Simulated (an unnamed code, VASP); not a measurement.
# NaCl: VASP beside the unnamed code, part 2 of 2

One calculation is typed for both programs; each brings its own data sets and cutoff. How far apart do they land?  The cell comes out of the VASP series on this material, whose earlier steps may have relaxed, scaled or displaced it; both programs get it as it stands.

VASP 6.6.1 and the unnamed code.

So far: Starting point; the unnamed code: band structure, HSE06; VASP: band structure, HSE06.

## (3) VASP: band structure, HSE06 (continued)

Level of this step: HSE06; plane waves and PAW (Na_pv, Cl) (VASP).

Numbers of over 12 decimals in the logs are rounded to 6 here.

OUTCAR, selected parts (step 3):

```text
ion  position               nearest neighbor table
   1  0.000  0.000  0.000-
   2  0.500  0.500  0.500-

  LATTYP: Found a simple cubic cell.
 ALAT       =     3.5021900000

 Subroutine GETGRP returns: Found 48 space group operations
 (whereof 48 operations were pure point group operations)

The static configuration has the point symmetry O_h .

 Found     10 irreducible k-points:

   k-points           NKPTS =     10   k-points in BZ     NKDIM =     64   number of bands    NBANDS=     13

   dimension x,y,z NGX =    24 NGY =   24 NGZ =   24
   dimension x,y,z NGXF=    48 NGYF=   48 NGZF=   48

   ENCUT  =  400.0 eV  29.40 Ry    5.42 a.u.   5.71  5.71  5.71*2*pi/ulx,y,z

   NELECT =      14.0000    total number of electrons

 k-points in reciprocal lattice and weights: Automatic mesh
   0.00000000  0.00000000  0.00000000       0.016
   0.25000000  0.00000000  0.00000000       0.094
   0.50000000  0.00000000  0.00000000       0.047
   0.25000000  0.25000000  0.00000000       0.188
   0.50000000  0.25000000  0.00000000       0.188
   0.50000000  0.50000000  0.00000000       0.047
   0.25000000  0.25000000  0.25000000       0.125
   0.50000000  0.25000000  0.25000000       0.188
   0.50000000  0.50000000  0.25000000       0.094
   0.50000000  0.50000000  0.50000000       0.016

  exchange ACFDT corr.  =         0.00000000  see jH, gK, PRB 81, 115126

 average (electrostatic) potential at core
       1 -41.2864       2 -89.0499

 E-fermi :  -0.3840

 k-point     1 :       0.0000    0.0000    0.0000
  band No.  band energies     occupation
    ...
      3     -24.7432      2.00000
      4     -15.1397      2.00000
      5      -1.0398      2.00000
      6      -1.0398      2.00000
      7      -1.0398      2.00000
      8       4.7989      0.00000
      9       9.4361      0.00000
     10       9.4361      0.00000
     11      16.9111      0.00000
     12      16.9111      0.00000
    ...

 k-point     2 :       0.2500    0.0000    0.0000
  band No.  band energies     occupation
    ...
      3     -24.7418      2.00000
      4     -14.9549      2.00000
      5      -2.5293      2.00000
      6      -0.9157      2.00000
      7      -0.9157      2.00000
      8       6.1834      0.00000
      9      10.1363      0.00000
     10      10.3348      0.00000
     11      14.1524      0.00000
     12      14.1524      0.00000
    ...

 k-point     3 :       0.5000    0.0000    0.0000
  band No.  band energies     occupation
    ...
      3     -24.7401      2.00000
      4     -14.7553      2.00000
      5      -3.6460      2.00000
      6      -0.7851      2.00000
      7      -0.7851      2.00000
      8       7.7887      0.00000
      9       9.6030      0.00000
     10      11.4731      0.00000
     11      12.8992      0.00000
     12      12.8992      0.00000
    ...

  Total       -0.1487866     -0.1487866     -0.1487866     -0.0000000      0.0000000     -0.0000000
  in kB       -5.5495181     -5.5495181     -5.5495181     -0.0000000      0.0000000     -0.0000000
  external PRESSURE =      -5.5495181 kB  Pullay stress =       0.0000000 kB

  energy-cutoff  :      400.00
  volume of cell :       42.96
      direct lattice vectors                 reciprocal lattice vectors
     3.502190000  0.000000000  0.000000000     0.285535622  0.000000000  0.000000000
     0.000000000  3.502190000  0.000000000     0.000000000  0.285535622  0.000000000
     0.000000000  0.000000000  3.502190000     0.000000000  0.000000000  0.285535622

 POSITION                                       TOTAL-FORCE (eV/Angst)
 -----------------------------------------------------------------------------------
      0.00000      0.00000      0.00000         0.000000      0.000000      0.000000
      1.75110      1.75110      1.75110         0.000000      0.000000      0.000000
 -----------------------------------------------------------------------------------
    total drift:                               -0.000001     -0.000001     -0.000001

  FREE ENERGIE OF THE ION-ELECTRON SYSTEM (eV)
  ---------------------------------------------------
  free  energy   TOTEN  =        -7.5669041559 eV

  energy  without entropy=       -7.5669041559  energy(sigma->0) =       -7.56690416

 total charge
# of ion       s       p       d       tot
------------------------------------------
    1        0.030   5.975   0.000   6.005
    2        1.585   3.585   0.000   5.170
--------------------------------------------------
tot          1.615   9.560   0.000  11.174

[... 3 further parts left out ...]
```

The run ends at a pressure of -0.55 GPa.

## (4) Side by side

Known differences besides the PAW data sets themselves: exact exchange at q = 0 is treated differently, which shows on coarse meshes; VASP keeps PBE cores, the unnamed code makes them for the functional; the data sets hold 16 valence electrons in the unnamed code (default PAW (the set named soft_2) files) and 14 in VASP; the cutoff is 420 eV in the unnamed code and 400 eV in VASP; VASP takes a coarser grid for exact exchange (PRECFOCK = Fast). Total energies have different zeros and are not compared.

Both answers:

```tsv
quantity	unnamed code	VASP	difference
pressure (GPa)	-0.36	-0.55	+0.19
gap over the path points (eV)	5.318	5.307	+0.011
```

Levels at points of the path, from each program's valence-band top (eV; 3 filled, then empty):

```tsv
k (reciprocal lattice)	unnamed code	VASP
0.000 0.000 0.000	-0.53 -0.53 -0.53 5.32 9.91 9.91	-0.53 -0.53 -0.53 5.31 9.94 9.94
0.000 0.286 0.000	-2.29 -0.38 -0.38 6.99 10.80 10.85	-2.29 -0.38 -0.38 6.98 10.85 10.87
0.000 0.500 0.000	-3.14 -0.28 -0.28 8.30 10.13 11.91	-3.14 -0.28 -0.28 8.30 10.11 11.98
0.286 0.500 0.000	-2.73 -1.71 -0.11 7.97 9.97 12.38	-2.73 -1.71 -0.11 7.97 9.98 12.38
0.500 0.500 0.000	-2.44 -2.44 0.00 6.87 11.32 12.60	-2.44 -2.44 0.00 6.86 11.36 12.59
0.429 0.429 0.000	-2.41 -2.36 -0.03 7.13 10.85 12.55	-2.41 -2.36 -0.03 7.12 10.87 12.55
0.143 0.143 0.000	-1.20 -0.98 -0.44 6.42 10.40 10.69	-1.21 -0.98 -0.44 6.41 10.44 10.72
0.071 0.071 0.071	-0.76 -0.64 -0.64 5.79 10.17 10.17	-0.76 -0.64 -0.64 5.78 10.21 10.21
0.357 0.357 0.357	-1.94 -1.81 -1.81 8.39 9.33 9.33	-1.94 -1.81 -1.81 8.39 9.35 9.35
0.357 0.500 0.357	-2.19 -1.79 -1.72 8.23 8.88 9.35	-2.19 -1.79 -1.72 8.23 8.89 9.36
```

Among the levels compared (up to four filled and three empty ones at each point), filled levels agree within 2 meV and empty ones within 73 meV.

## (5) Results

* difference in gap over the path points (band structure, HSE06): 0.011 eV

In words: The difference in gap over the path points is 0.011 eV (band structure, HSE06), within the 0.08 eV picked in this series as the mark of a large difference. How closely two codes agree says nothing of how well the functional describes the real material.

What the underlying runs cost (SCF and bands, HSE06, NaCl, 2 atoms, k-mesh 4×4×4), on shared hosts:

| program | cutoff | hardware | wall time |
| --- | --- | --- | --- |
| VASP | 400 eV | 4 MPI ranks of AMD EPYC 9R14 (Zen 4) | not given |
| unnamed code | 420 eV | 4 threads of Arm Neoverse V1 | 11 s |

[Lines on the potential files, build, host, timing and source positions are cut from VASP's logs without a mark.]

[Logs are printed without paths, hosts, clocks, repeated set-up lines and the standing remarks that a program may print on its own settings, such as how far it seeks lower states.]

[Hosts, paths, dates, database ids (printed as entryN), source tags and the programs' standing remarks are cut or masked in the printed files.]
